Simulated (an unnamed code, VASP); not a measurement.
**Cross-check of MgBr2 between VASP and the unnamed code**

Aim: how closely do two programs agree when they are given the same cell, functional and k mesh? The cell is taken from a series of runs on this material, whose earlier steps may have relaxed, scaled, displaced or heated it; both programs get it as it stands.

Main program and level: unnamed code; plane waves, with VASP 6.6.1 beside it; PBE.

## 1. The structure

The cell holds 3 atoms: 2 Br and 1 Mg. Its edges and angles: a = 3.959 Å, b = 3.959 Å, c = 18.020 Å, α = 90.0°, β = 90.0°, γ = 120.0°. Vacuum lies along c.

## 2. VASP: single point, PBE

A single point takes one fixed geometry, so differences don't come from the geometry; what else differs is listed under the comparison.

Lines of VASP's logs that name or quote its potential files are left out.

Input file INCAR:

```
PREC = Accurate ; ENCUT = 520
EDIFF = 1E-7 ; ISMEAR = 0
SIGMA = 0.01 ; LREAL = False
LASPH = True ; NELM = 60
ALGO = Normal ; ISIF = 2
LWAVE = False ; LCHARG = True
GGA = PE ; LELF = True
LVHAR = True ; NBANDS = 15
```

Input file POSCAR:

```
MgBr2
1.0
    3.9589475488     -0.0000000030      0.0000000000
   -1.9794737718      3.4285491510      0.0000000000
    0.0000000000      0.0000000000     18.0200000000
Br Mg
2 1
Direct
    0.0000000000      0.0000000000      0.5836837474
    0.6666666667      0.3333333333      0.4163162526
    0.3333333333      0.6666666667      0.5000000000
```

Input file KPOINTS:

```
regular mesh
0
Gamma
  8 8 1
```

PAW data sets: Br and Mg (PBE family, release 64).

Command:

```console
> mpirun -np 1 vasp_std > vasp.out
```

Numbers of over 12 decimals in the logs are rounded to 6 here.

Log:

```text
[banner, memory and clock lines left out]
POSCAR found type information on POSCAR BrMg
 POSCAR found :  2 types and       3 ions
 LDA part: xc-table for (Slater+PW92), standard interpolation
 POSCAR, INCAR and KPOINTS ok, starting setup
 FFT: planning ... GRIDC
 FFT: planning ... GRID_SOFT
 FFT: planning ... GRID
 WAVECAR not read
 entering main loop
N       E                     dE             d eps       ncg     rms          rms(c)
DAV:   1     0.116043813687E+03    0.11604E+03   -0.47935E+03   300   0.743E+02
DAV:   2     0.604008606030E+01   -0.11000E+03   -0.10042E+03   493   0.136E+02
DAV:   3    -0.924429333487E+01   -0.15284E+02   -0.15194E+02   412   0.625E+01
DAV:   4    -0.956161029156E+01   -0.31732E+00   -0.31714E+00   391   0.109E+01
DAV:   5    -0.956562624861E+01   -0.40160E-02   -0.40151E-02   398   0.122E+00    0.353E+00
DAV:   6    -0.932730620769E+01    0.23832E+00   -0.28720E-01   370   0.269E+00    0.226E+00
DAV:   7    -0.929411740551E+01    0.33189E-01   -0.17945E-01   405   0.212E+00    0.817E-01
DAV:   8    -0.929277595812E+01    0.13414E-02   -0.14197E-02   391   0.671E-01    0.668E-02
DAV:   9    -0.929274351742E+01    0.32441E-04   -0.68475E-04   419   0.174E-01    0.587E-02
DAV:  10    -0.929277716709E+01   -0.33650E-04   -0.43694E-05   370   0.398E-02    0.357E-02
DAV:  11    -0.929280764940E+01   -0.30482E-04   -0.33674E-05   391   0.372E-02    0.733E-03
DAV:  12    -0.929281783762E+01   -0.10188E-04   -0.37811E-06   412   0.133E-02    0.850E-03
DAV:  13    -0.929283829317E+01   -0.20456E-04   -0.96978E-07   391   0.574E-03    0.212E-03
DAV:  14    -0.929284311283E+01   -0.48197E-05   -0.18355E-07   353   0.216E-03    0.150E-03
DAV:  15    -0.929285984968E+01   -0.16737E-04   -0.55271E-07   370   0.251E-03    0.665E-04
DAV:  16    -0.929286311024E+01   -0.32606E-05   -0.68486E-08   315   0.118E-03    0.536E-04
DAV:  17    -0.929286516784E+01   -0.20576E-05   -0.65604E-08   314   0.105E-03    0.113E-03
DAV:  18    -0.929286535222E+01   -0.18438E-06   -0.73091E-09   325   0.522E-04    0.322E-04
DAV:  19    -0.929286542120E+01   -0.68985E-07   -0.77245E-09   297   0.456E-04
   1 F= -.92928654E+01 E0= -.92928654E+01  d E =-.585216E-18
```

From OUTCAR (step 2):

```text
 ion  position               nearest neighbor table
   1  0.000  0.000  0.584-   3 2.74   3 2.74   3 2.74
   2  0.667  0.333  0.416-   3 2.74   3 2.74   3 2.74
   3  0.333  0.667  0.500-   2 2.74   1 2.74   2 2.74   1 2.74   1 2.74   2 2.74

----------------------------------------------------------------------------------------

  volume of cell :     244.5935

  direct lattice vectors                    reciprocal lattice vectors
     3.958947549 -0.000000003  0.000000000     0.252592384  0.145834281  0.000000000
    -1.979473772  3.428549151  0.000000000     0.000000000  0.291668562  0.000000000
     0.000000000  0.000000000 18.020000000     0.000000000  0.000000000  0.055493896

 Following reciprocal coordinates:
            Coordinates               Weight
  0.000000  0.000000  0.000000      1.000000
  0.125000  0.000000  0.000000      6.000000
  0.250000  0.000000  0.000000      6.000000
  0.375000  0.000000  0.000000      6.000000
  0.500000  0.000000  0.000000      3.000000
  0.125000  0.125000  0.000000      6.000000
  0.250000  0.125000  0.000000     12.000000
  0.375000  0.125000  0.000000     12.000000
  0.250000  0.250000  0.000000      6.000000
  0.375000  0.250000  0.000000      6.000000
   k-points           NKPTS =     10   k-points in BZ     NKDIM =     10   number of bands    NBANDS=     15
   number of dos      NEDOS =    301   number of ions     NIONS =      3
   total plane-waves  NPLWV = 126000
   dimension x,y,z NGX =    30 NGY =   30 NGZ =  140
   dimension x,y,z NGXF=    60 NGYF=   60 NGZF=  280
   ions per type =               2   1
   NGX,Y,Z   is equivalent  to a cutoff of  12.60, 12.60, 12.92 a.u.
   NGXF,Y,Z  is equivalent  to a cutoff of  25.20, 25.20, 25.83 a.u.
 SYSTEM =  unknown system
   PREC   = accura    normal or accurate (medium, high low for compatibility)
[...]
EFERMI_NEDOS =   21; number of points for ismear=-14 and -15
   IALGO  =     38    algorithm
   IMIX   =      4    mixing-type and parameters
     AMIX     =   0.40;   BMIX     =  1.00
     AMIX_MAG =   1.60;   BMIX_MAG =  1.00
  volume/ion in A,a.u.               =      81.53       550.20
  Fermi-wavevector in a.u.,A,eV,Ry     =   0.659629  1.246518  5.920040  0.435111
  Thomas-Fermi vector in A             =   1.731824
   LORBIT       =      0    0 simple, 1 ext, 2 COOP (PROOUT), +10 PAW based schemes
   GGA     = PE    functional components
   LHFCALC =     F    Hartree Fock is set to
   AEXX    =    0.0000 exact exchange contribution
   IVDW    =     0    specifies the selected vdW correction
   LEPSILON=     F    determine dielectric tensor
   LRPA    =     F    only Hartree local field effects (RPA)
 non-spin polarized calculation
 Gauss-broadening in eV      SIGMA  =   0.01
  energy-cutoff  :      520.00
  volume of cell :      244.59
 maximum number of plane-waves:      6661
 NGX is ok and might be reduce to    30
   NGX = 15   NGY = 15   NGZ = 67

 number of electron      16.0000000 magnetization

 Free energy of the ion-electron system (eV)
  ---------------------------------------------------
  PAW double counting   =       858.69602726     -794.79853400
  entropy T*S    EENTRO =        -0.00000000
  ext. energy  EPLUGINS =         0.00000000
  ---------------------------------------------------
  free energy    TOTEN  =        -9.29286542 eV

  energy without entropy =       -9.29286542  energy(sigma->0) =       -9.29286542

 E-fermi :  -4.9967

 val. band max:       -5.0544131379   @ k =   0.0000   0.0000   0.0000
 cond. band min:      -0.4499867610   @ k =   0.0000   0.0000   0.0000
 fundamental gap:      4.6044263770
 Fermi energy:        -4.9966733191

 k-point     1 :       0.0000    0.0000    0.0000
  band No.  band energies     occupation
      1     -18.3409      2.00000
      2     -17.8831      2.00000
      3      -7.5488      2.00000
      4      -5.3562      2.00000
      5      -5.3562      2.00000
      6      -5.3302      2.00000
      7      -5.0544      2.00000
      8      -5.0544      2.00000
      9      -0.4500      0.00000
     10       0.8920      0.00000
     11       2.1861      0.00000
     12       2.2169      0.00000
     13       3.2818      0.00000
     14       3.6640      0.00000
     15       3.6640      0.00000

 k-point     2 :       0.1250    0.0000    0.0000
  band No.  band energies     occupation
      1     -18.2832      2.00000
      2     -17.8549      2.00000
      3      -7.5021      2.00000
      4      -5.8847      2.00000
      5      -5.4874      2.00000
      6      -5.4312      2.00000
      7      -5.2195      2.00000
      8      -5.0858      2.00000
      9       0.0592      0.00000
     10       1.3975      0.00000
     11       2.2808      0.00000
     12       2.3585      0.00000
     13       3.0639      0.00000
     14       3.7463      0.00000
     15       3.9168      0.00000

 k-point     3 :       0.2500    0.0000    0.0000
  band No.  band energies     occupation
      1     -18.1332      2.00000
      2     -17.7906      2.00000
      3      -7.4936      2.00000
      4      -6.7160      2.00000
      5      -5.9853      2.00000
      6      -5.7463      2.00000
      7      -5.2365      2.00000
      8      -5.1969      2.00000
      9       0.7356      0.00000
     10       1.6630      0.00000
     11       2.6025      0.00000
     12       2.8541      0.00000
     13       3.4165      0.00000
     14       3.8245      0.00000
     15       4.2515      0.00000

------------------------ aborting loop because EDIFF is reached ----------------------------------------

  FORCE on cell =-STRESS in cart. coord.  units (eV):
  Direction    XX          YY          ZZ          XY          YZ          ZX
  --------------------------------------------------------------------------------------
  augment   -11.72784   -11.72785   -11.90174    -0.00001    -0.00000     0.00000
  -------------------------------------------------------------------------------------
  Total       -0.9198436     -0.9198436     -0.4965216     -0.0000000     -0.0000000     -0.0000000
  in kB       -6.0253138     -6.0253138     -3.2523988     -0.0000000     -0.0000000     -0.0000000
  external PRESSURE =      -5.1010088 kB  Pullay stress =       0.0000000 kB

 VOLUME and BASIS-vectors are now :
 -----------------------------------------------------------------------------
  energy-cutoff  :      520.00
  volume of cell :      244.59
      direct lattice vectors                 reciprocal lattice vectors
     3.958947549 -0.000000003  0.000000000     0.252592384  0.145834281  0.000000000
    -1.979473772  3.428549151  0.000000000     0.000000000  0.291668562  0.000000000
     0.000000000  0.000000000 18.020000000     0.000000000  0.000000000  0.055493896

 POSITION                                       TOTAL-FORCE (eV/Angst)
 -----------------------------------------------------------------------------------
      0.00000      0.00000     10.51798         0.000000     -0.000000     -0.163967
      1.97947      1.14285      7.50202        -0.000000      0.000000      0.163967
      0.00000      2.28570      9.01000         0.000000      0.000000      0.000000
 -----------------------------------------------------------------------------------
    total drift:                               -0.000000      0.000000     -0.000000

  FREE ENERGIE OF THE ION-ELECTRON SYSTEM (eV)
  ---------------------------------------------------
  free  energy   TOTEN  =        -9.2928654212 eV

  energy  without entropy=       -9.2928654212  energy(sigma->0) =       -9.29286542

[... 7 further parts left out ...]
```

## 3. The unnamed code: single point, PBE

The unnamed code runs on its default PAW (the set named soft_2) files.

The same cell, functional and mesh now go to the unnamed code, which takes its cutoff from its data sets.

Input file input.yaml:

```yaml
crystal:
  lattice:
    - [3.9589475488, -3.0e-09, 0.0]
    - [-1.9794737718, 3.428549151, 0.0]
    - [0.0, 0.0, 18.02]
  atoms:
    - { symbol: Br, position: [0.0, 0.0, 0.5836837474] }
    - { symbol: Br, position: [0.6666666667, 0.3333333333, 0.4163162526] }
    - { symbol: Mg, position: [0.3333333333, 0.6666666667, 0.5] }
kpoints:
  mp_grid: { grid: [8, 8, 1] }
scf:
  occupations: { method: fixed }
hamiltonian:
  xc: pbe
  pseudopotentials: { kind: paw }
output:
  optics:
    e_range: [0, 12]
    de: 0.05
    sigma: 0.15
    nscf_kmesh: { grid: [15, 15, 1] }
    bands: { spectra_wanted_up_to: 12 }
```

Command:

```console
> dft run input.yaml --threads 4 --pin off --max-ram 8192MiB --backend cpu --events-out ev --progress --plain --runs-dir out
```

Log:

```text
Engine: dft, x86_64-unknown-linux-gnu
Pseudopotentials: kind: paw
Pseudopotential: Br, paw, valence charge 7, recommended cutoff 420 eV (normal), Br.paw
Pseudopotential: Mg, paw, valence charge 10, recommended cutoff 420 eV (normal), Mg.paw
Functional definition: PBE
  parameter kappa = 0.804
  parameter beta = 0.066725
  exchange = pbe_x(kappa = kappa, mu = beta*pi^2/3)
  correlation = pbe_c(beta = beta)
Crystal: 3 atoms, lattice volume = 244.594 Å³
Basis set: ecut = 420 eV, 4837 PW (Γ)
Bands: 16, of which v1, the nominal top of the filled ones, is band 12 counted from 1 (11 counted from 0)
Symmetry: 12 space group operations
Space group: P-3m1 (ITA 164), of the structure as read, at distance tolerance 6.3e-5 Å
k-points: 10 of 64
Non-local potential: Br, projectors of the file, l = 0: 2, l = 1: 2, l = 2: 2
Non-local potential: Mg, projectors of the file, l = 0: 3, l = 1: 2, l = 2: 1
PAW form: soft (Blöchl's): semilocal exchange-correlation on the pseudo side does not see the compensation charge
PAW one-centre angular grid: Br, 110 points (default); XC on 64 Gauss nodes
PAW one-centre angular grid: Mg, 110 points (default); XC on 64 Gauss nodes
Initial density: superposition of atomic densities (neutral atoms: chi_scale 0, normalization atom), corrected by the library's trained network
Initial wavefunctions: pseudopotential atomic-orbital guess
Functional: x = pbe(κ = 0.804, μ = 0.219515), c = pbe(β = 0.066725)
SCF iter   1: F=—  HF=-7494.669131 eV  |F-HF|=—  |Δ(HF+E_count)|=         —  Δρ=4.21e-4  dr2=4.68e-4  ethr=1.77e-3  ⟨swp⟩=6.5  Hψ=925  notcnv=0  defer=16
preconditioner: auto → none  [insulator: Δε(μ)=4.611 eV  Ē_g=11.350 eV  n_scr=16 (ndim 8)  ℏωp=9.5 eV  f_vac=0.635  ε∞_Penn≈1.7]
SCF iter   2: F=—  HF=-7494.669265 eV  |F-HF|=—  |Δ(HF+E_count)|=   1.34e-4  Δρ=1.55e-4  dr2=3.52e-5  ethr=1.95e-6  ⟨swp⟩=4.2  Hψ=434  notcnv=0  defer=20
SCF iter   3: F=—  HF=-7494.669364 eV  |F-HF|=—  |Δ(HF+E_count)|=   9.91e-5  Δρ=6.23e-5  dr2=7.60e-6  ethr=1.47e-7  ⟨swp⟩=2.1  Hψ=247  notcnv=0  defer=20
SCF iter   4: F=—  HF=-7494.669391 eV  |F-HF|=—  |Δ(HF+E_count)|=   2.68e-5  Δρ=2.03e-5  dr2=1.85e-6  ethr=3.17e-8  ⟨swp⟩=2.0  Hψ=234  notcnv=0  defer=20
SCF iter   5: F=—  HF=-7494.669376 eV  |F-HF|=—  |Δ(HF+E_count)|=   1.54e-5  Δρ=4.65e-6  dr2=3.36e-8  ethr=7.72e-9  ⟨swp⟩=2.0  Hψ=220  notcnv=0  defer=20
SCF iter   6: F=—  HF=-7494.669376 eV  |F-HF|=—  |Δ(HF+E_count)|=   4.85e-8  Δρ=5.09e-7  dr2=6.88e-10  ethr=1.40e-10  ⟨swp⟩=2.2  Hψ=264  notcnv=0  defer=20
SCF iter   7: F=—  HF=-7494.669376 eV  |F-HF|=—  |Δ(HF+E_count)|=  9.08e-10  Δρ=1.08e-7  dr2=2.50e-11  ethr=2.87e-12  ⟨swp⟩=2.1  Hψ=246  notcnv=0  defer=20
SCF iter   8: F=-7494.669376 eV  HF=-7494.669376 eV  |F-HF|=1.82e-12  |Δ(HF+E_count)|=  6.91e-11  Δρ=1.89e-8  dr2=8.49e-13  ethr=1.00e-12  ⟨swp⟩=10.9  Hψ=926  notcnv=0
SCF 1 converged in 8 iterations: F = -7494.669376 eV  dr2 = 8.49e-13
  greatest PAW one-centre occupation: 1.000 electrons in one spin orbital (limit 2), on the Mg atom at site 2 (counted from 0), in its partial waves of l = 0
NSCF: frozen V_eff on 27 k-points
NSCF: frozen V_eff on 1 k-points
[...]
output.optics: what the bands over the 41 summed would add to eps1, eps2 and the energy-loss function is held between a lower and an upper bound (9 Lanczos steps). eps1, eps2 and their loss function (loss_summed_bands) are given on every row as the summed bands alone make them. Along an axis, on a row where the two bounds hold the loss function to about 1 % of the greater of itself and 0.5 % of |1/eps|, its cell (loss_completed) is given, with the completed eps1 and eps2 that it is formed of (a cell that is left empty reads nan in the table and null in the record). The two bounds hold it so along every axis on all 241 rows up to 12.000 eV. [rest of the remark cut]
SCF converged after 8 iterations
Free energy (F): -7494.669376 eV
Harris-Foulkes:  -7494.669376 eV  (|F-HF|=1.82e-12)
Internal energy: -7494.669376 eV  (E = F + TS)
E sigma→0 (E₀):  -7494.669376 eV
Fermi energy:    -4.246677 eV
--- Per-component energies (eV) ---
  E_band       = -562.486246
  E_kinetic    = 342.198562
  E_local      = -8716.117249  (includes V_loc(G=0)·N_el)
  E_nonlocal   = 235.790718
  E_hartree    = 3936.393933
  E_xc         = -557.895027
  E_vxc        = -244.385062  (∫ρ·V_xc dr)
  E_paw        = -4786.427294  (= ΣΔE_a)
  E_vpaw       = -52.761064  (= ΣTr[D̂ρ^β])
  E_aug_tail   = -0.000008  (compensation charges beyond the density's cutoff)
  E_ewald      = 2051.386989
  E_smearing   = -0.000000  (= −TS)
  E_closure    = 0.000000  (closes the sum)
  Σ components = -7494.669376   (vs F -7494.669376, Δ=0.00e0)
--- Band table (eV; the first three rows and the last of 10) ---
  k-point 0: bands = [... 8 lower, -4.5496, -4.5232, -4.2467, -4.2467, 0.3684, 1.7066, 2.9901, 3.0240]
  k-point 1: bands = [... 8 lower, -4.6801, -4.6236, -4.4119, -4.2785, 0.8781, 2.2118, 3.0883, 3.1662]
  k-point 2: bands = [... 8 lower, -5.1778, -4.9380, -4.4289, -4.3900, 1.5585, 2.4767, 3.4093, 3.6647]
  k-point 9: bands = [... 8 lower, -6.1166, -5.5464, -4.7620, -4.6066, 1.9121, 3.8026, 3.9811, 4.6919]
```

It took 8.3 s on 4 threads of Intel Xeon Platinum 8559C (Emerald Rapids), shared host; peak memory 1.1 GiB.

## 4. Side by side

Known differences besides the potentials themselves: fixed occupations in the unnamed code, narrow Gaussian smearing in VASP; the data sets hold 24 valence electrons in the unnamed code (on its default PAW (the set named soft_2) files) and 16 in VASP; the cutoff is 420 eV in the unnamed code and 520 eV in VASP. Total energies have different zeros and are not compared.

Both answers:

```
              quantity  unnamed  VASP  difference
gap on the k mesh (eV)   4.615  4.604      +0.011
```

A gap on the mesh is an upper bound, since the band edges may lie between its points. Where the cell holds vacuum, a pressure given here is an average over it and none of the material.

## 5. What came out

* difference in gap on the k mesh (single point, PBE): 0.011 eV

What this shows: The difference in gap on the k mesh is 0.011 eV (single point, PBE), within the 0.08 eV picked in this series as the mark of a large difference. The data sets hold unlike numbers of valence electrons (24 in the unnamed code and 16 in VASP), so part of the differences may come from the potentials. Such differences can come from data sets, numerical settings and the points named under the comparisons, not from the functional's error against experiment.

[Lines on the potential files, build, host, timing and source positions are cut from VASP's logs without a mark.]

[Logs are printed without paths, hosts, clocks, repeated set-up lines and the standing remarks that a program may print on its own settings, such as how far it seeks lower states.]

[Hosts, paths, dates, database ids (printed as entryN), source tags and the programs' standing remarks are cut or masked in the printed files.]

[VASP runs that did not converge can be left out without a line of their own.]
